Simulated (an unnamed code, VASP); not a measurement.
**ZrO2: VASP beside the unnamed code**

One calculation is typed for both programs; each brings its own data sets. How far apart do they land? The cell is taken from a series of runs on this material, whose earlier steps may have relaxed, scaled, displaced or heated it; both programs get it as it stands.

Main program and level: unnamed code; plane waves, with VASP 6.6.1 beside it; PBE.

### 1. The starting structure

It takes space group P4_2/nmc (No. 137, tetragonal). Conventional cell: a = 3.666 Å, b = 3.666 Å, c = 5.463 Å, α = 90.00°, β = 90.00°, γ = 90.00°. Nearest to O lie 4 Zr at 2.08 to 2.54 Å. Zr has 8 O at 2.08 to 2.54 Å nearest. Farther neighbours and most contacts between anions are not listed.

### 2. The unnamed code: zone-centre phonons, PBE

The unnamed code runs on its PAW soft_1 files.

Second derivatives magnify differences that forces hide, and they need a tight electronic threshold.

File input.yaml:

```yaml
crystal:
  lattice:
    - [3.666406895, 0.0, 0.0]
    - [0.0, 3.666406895, 0.0]
    - [0.0, 0.0, 5.462751121]
  atoms:
    - { symbol: O, position: [0.0, 0.5, 0.1789219642] }
    - { symbol: O, position: [0.0, 0.5, 0.6789219642] }
    - { symbol: O, position: [0.5, 0.0, 0.3210780358] }
    - { symbol: O, position: [0.5, 0.0, 0.8210780358] }
    - { symbol: Zr, position: [0.0, 0.0, 0.0] }
    - { symbol: Zr, position: [0.5, 0.5, 0.5] }
kpoints:
  mp_grid: { grid: [8, 8, 6] }
hamiltonian:
  xc: pbe
  pseudopotentials: { kind: paw, paw: { folder: soft_1 } }
scf:
  occupations: { method: fixed }
output:
  eigenvalues: true
phonons:
  method: dfpt
  dielectric: true
  rigid_motions: translations
```

The run is started by

```
> dft run input.yaml --threads 4 --pin off --max-ram 16384MiB --backend cpu --events-out ev --progress --plain --runs-dir out
```

Numbers of over 12 decimals in the logs are rounded to 6 here.

The program printed:

```text
Engine: dft, aarch64-unknown-linux-gnu
Pseudopotentials: kind: paw
Pseudopotential: O, paw, valence charge 6, recommended cutoff 420 eV (normal), soft_1/O.paw
Pseudopotential: Zr, paw, valence charge 12, recommended cutoff 420 eV (normal), soft_1/Zr.paw
Functional definition: PBE
  parameter kappa = 0.804
  parameter beta = 0.066725
  exchange = pbe_x(kappa = kappa, mu = beta*pi^2/3)
  correlation = pbe_c(beta = beta)
Crystal: 6 atoms, lattice volume = 73.433 Å³
Basis set: ecut = 420 eV, 1443 PW (Γ), exchange–correlation on 60×60×80 points (8 copies of the dense FFT grid, shifted against one another)
Bands: 30, of which v1, the nominal top of the filled ones, is band 24 counted from 1 (23 counted from 0)
Symmetry: 16 space group operations
k-points: 196 of 384 (irreducible under 1 space group operation, time reversal used)
Non-local potential: O, projectors of the file, l = 0: 2, l = 1: 2, l = 2: 1
Non-local potential: Zr, projectors of the file, l = 0: 3, l = 1: 2, l = 2: 2, l = 3: 1
PAW form: soft (Blöchl's): semilocal exchange-correlation on the pseudo side does not see the compensation charge
PAW one-centre angular grid: O, 110 points (default); XC on 64 Gauss nodes
PAW one-centre angular grid: Zr, 590 points (default); XC on 64 Gauss nodes
Initial density: superposition of atomic densities (chi_scale 0.1, normalization cell, long waves kept (reshape's long-wave potential 0.00 eV rms))
Initial wavefunctions: pseudopotential atomic-orbital guess
Functional: x = pbe(κ = 0.804, μ = 0.219515), c = pbe(β = 0.066725)
SCF iter   1: F=—  HF=-10647.934021 eV  |F-HF|=—  |Δ(HF+E_count)|=         —  Δρ=5.39e-2  dr2=1.91e0  ethr=3.10e-3  ⟨swp⟩=4.0  Hψ=21896  notcnv=0  defer=400
preconditioner: auto → Resta (q_TF=auto, 2.542 Å⁻¹)  ε∞=4.0  [insulator: Δε(μ)=4.071 eV  Ē_g=16.556 eV  n_scr=20 (ndim 8)  ℏωp=28.7 eV  f_vac=0.000  ε∞_Penn≈4.0]
SCF iter   2: F=—  HF=-10647.801133 eV  |F-HF|=—  |Δ(HF+E_count)|=   1.33e-1  Δρ=3.21e-2  dr2=5.24e-1  ethr=3.10e-3  ⟨swp⟩=2.8  Hψ=10722  notcnv=0  defer=734
SCF iter   3: F=—  HF=-10647.830649 eV  |F-HF|=—  |Δ(HF+E_count)|=   2.95e-2  Δρ=1.55e-2  dr2=2.04e-1  ethr=1.09e-3  ⟨swp⟩=2.0  Hψ=8351  notcnv=0  defer=671
SCF iter   4: F=—  HF=-10647.808737 eV  |F-HF|=—  |Δ(HF+E_count)|=   2.19e-2  Δρ=3.21e-3  dr2=6.31e-3  ethr=4.25e-4  ⟨swp⟩=2.0  Hψ=8990  notcnv=0  defer=780
SCF iter   5: F=—  HF=-10647.814664 eV  |F-HF|=—  |Δ(HF+E_count)|=   5.93e-3  Δρ=6.07e-4  dr2=3.23e-4  ethr=1.31e-5  ⟨swp⟩=2.0  Hψ=8320  notcnv=0  defer=784
SCF iter   6: F=—  HF=-10647.814999 eV  |F-HF|=—  |Δ(HF+E_count)|=   3.34e-4  Δρ=1.57e-4  dr2=1.68e-5  ethr=6.72e-7  ⟨swp⟩=2.8  Hψ=10218  notcnv=0  defer=773
SCF iter   7: F=—  HF=-10647.815019 eV  |F-HF|=—  |Δ(HF+E_count)|=   2.02e-5  Δρ=2.38e-5  dr2=2.56e-7  ethr=3.49e-8  ⟨swp⟩=2.0  Hψ=8498  notcnv=0  defer=387
SCF iter   8: F=—  HF=-10647.815020 eV  |F-HF|=—  |Δ(HF+E_count)|=   7.81e-7  Δρ=4.13e-6  dr2=8.04e-9  ethr=5.33e-10  ⟨swp⟩=2.1  Hψ=10140  notcnv=0  defer=386
SCF iter   9: F=—  HF=-10647.815020 eV  |F-HF|=—  |Δ(HF+E_count)|=   1.67e-8  Δρ=5.13e-7  dr2=1.16e-10  ethr=1.67e-11  ⟨swp⟩=2.0  Hψ=9918  notcnv=0  defer=386
SCF iter  10: F=-10647.815020 eV  HF=-10647.815020 eV  |F-HF|=7.28e-12  |Δ(HF+E_count)|=  3.38e-10  Δρ=1.31e-7  dr2=1.06e-11  ethr=1.00e-12  ⟨swp⟩=11.8  Hψ=33647  notcnv=0
SCF 1 converged in 10 iterations: F = -10647.815020 eV  dr2 = 1.06e-11
  greatest PAW one-centre occupation: 0.997 electrons in one spin orbital (limit 2), on the Zr atom at site 5 (counted from 0), in its partial waves of l = 0
DFPT response loops at Γ: preconditioner auto → Resta (q_TF=auto, 2.542 Å⁻¹)  ε∞=3.9 (no band partly filled); β = 1.00, the filter's whole step (`scf.mixing.beta` (0.50) is not read by the response loops at its default; to damp them type it under 1.00, their step now; it binds the ground state too); Broyden in place of MSR1
SCF converged after 10 iterations
Free energy (F): -10647.815020 eV
Harris-Foulkes:  -10647.815020 eV  (|F-HF|=7.28e-12)
Internal energy: -10647.815020 eV  (E = F + TS)
E sigma→0 (E₀):  -10647.815020 eV
Fermi energy:    9.738641 eV
--- Per-component energies (eV) ---
  E_band       = -208.730036
  E_kinetic    = 1302.741571
  E_local      = -2448.408523  (includes V_loc(G=0)·N_el)
  E_nonlocal   = 352.410089
  E_hartree    = 838.442223
  E_xc         = -597.663528
  E_vxc        = -733.319118  (∫ρ·V_xc dr)
  E_paw        = -6576.251223  (= ΣΔE_a)
  E_vpaw       = -359.041462  (= ΣTr[D̂ρ^β])
  E_aug_tail   = 0.003024  (compensation charges beyond the density's cutoff)
  E_ewald      = -3519.088653
  E_smearing   = -0.000000  (= −TS)
  E_closure    = -0.000000  (closes the sum)
  Σ components = -10647.815020   (vs F -10647.815020, Δ=0.00e0)
--- Band table (eV; the first three rows and the last of 196) ---
  k-point 0: bands = [... 20 lower, 8.5100, 9.4755, 9.6492, 9.6492, 13.7610, 14.2942, 14.6783, 15.3985, ... 2 higher]
  k-point 1: bands = [... 20 lower, 8.5418, 9.1273, 9.6609, 9.6609, 13.8150, 14.3979, 14.6077, 15.3175, ... 2 higher]
  k-point 2: bands = [... 20 lower, 8.8555, 8.8555, 9.6842, 9.6842, 13.9669, 14.4227, 14.6662, 15.1984, ... 2 higher]
  k-point 195: bands = [... 20 lower, 8.1275, 8.1275, 9.4806, 9.4806, 14.6109, 14.6109, 15.5066, 15.5066, ... 2 higher]
--- Phonons (Γ-DFPT): 5 representative perturbations + reference, on 196 of 384 k-points (Σ response iterations 17) ---
  k mesh reduced under 1 symmetry operation, with k and −k counted as one. Each operation leaves every solved perturbation unchanged. A smaller set is not considered because the run solves the response to a homogeneous field
  ASR residual: 6.361e-5 → 0.000e0 eV/Å²; symmetrization residual: 5.612e-6 eV/Å²
  ASR residual per site (eV/Å²): 6.36e-5 6.36e-5 6.36e-5 6.36e-5 5.05e-5 5.05e-5
  Γ frequencies (cm⁻¹): 0.00 0.00 0.00 31.18 31.18 100.22 100.22 228.23 303.65 321.96 370.07 370.07 405.48 405.48 547.94 565.03 582.45 582.45
  ε∞ (high-frequency dielectric tensor):
        5.708721     0.000000     0.000000
        0.000000     5.708721     0.000000
        0.000000     0.000000     4.780456
  ε⁰ (static dielectric tensor: ions relaxed, cell fixed):
      539.266208     0.000000    -0.000000
        0.000000   539.266208     0.000000
       -0.000000     0.000000    17.468339
  ε⁰ − ε∞ (ionic part):
      533.557487     0.000000    -0.000000
        0.000000   533.557487     0.000000
       -0.000000     0.000000    12.687883
  softest optical mode at Γ: 31.18 cm⁻¹; the repairs (sum rule, projections) moved no ω² at Γ by more than (1.67 cm⁻¹)²
  Born effective charges Z* (e; rows j = field, columns β = displacement):
    site 0:
        -1.84756    0.00000    0.00000
         0.00000   -4.01138    0.00000
        -0.00000    0.00000   -2.27365
    site 1:
        -4.01138    0.00000    0.00000
         0.00000   -1.84756    0.00000
        -0.00000   -0.00000   -2.27365
    site 2:
        -1.84756    0.00000    0.00000
         0.00000   -4.01138    0.00000
         0.00000   -0.00000   -2.27365
    site 3:
        -4.01138    0.00000    0.00000
         0.00000   -1.84756    0.00000
         0.00000   -0.00000   -2.27365
    site 4:
         5.85894    0.00000    0.00000
         0.00000    5.85894    0.00000
         0.00000   -0.00000    4.54731
    site 5:
[...]
Z* charge neutrality: 4.756e-5 e pre-enforcement
  k-mesh period / interband length: 29.3 Å / 1.27 Å = 23.09 at k = (0.0000, 0.0000, 0.0000), direct gap 4.112 eV — 14 or more, which is no proof of convergence
  optical modes at Γ without the LO–TO term, one row a degenerate level:
      ω (cm⁻¹)  modes    IR ((D/Å)²/amu)
[...]
optical modes at Γ + LO–TO along q̂ = [1.0000, 0.0000, 0.0000]:
      ω (cm⁻¹)  modes    IR ((D/Å)²/amu)
[...]
optical modes at Γ + LO–TO along q̂ = [0.0000, 1.0000, 0.0000]:
      ω (cm⁻¹)  modes    IR ((D/Å)²/amu)
[...]
optical modes at Γ + LO–TO along q̂ = [0.0000, 0.0000, 1.0000]:
      ω (cm⁻¹)  modes    IR ((D/Å)²/amu)
[...]
228.23      1             0.0000
        321.96      1             0.0000
        370.07      2             0.0000
        405.48      2           112.1794
        547.94      1             0.0000
        565.03      1             0.0000
        580.44      1            40.2772
        582.45      2             0.0000
```

It took 2.3 min on 4 threads of Arm Neoverse V1, shared host; peak memory 1.8 GiB.

In the SCF lines HF is the Harris–Foulkes energy and dr2 the Hartree energy of the density residual, in eV; the loop may stop once dr2 is under the threshold and the program's other checks hold. Hψ counts applications of the Hamiltonian.

(Part 1 of 3 ends here.)

[Lines on the potential files, build, host, timing and source positions are cut from VASP's logs without a mark.]

[Logs are printed without paths, hosts, clocks, repeated set-up lines and the standing remarks that a program may print on its own settings, such as how far it seeks lower states.]

[Hosts, paths, dates, database ids (printed as entryN), source tags and the programs' standing remarks are cut or masked in the printed files.]

[VASP runs that did not converge can be left out without a line of their own.]
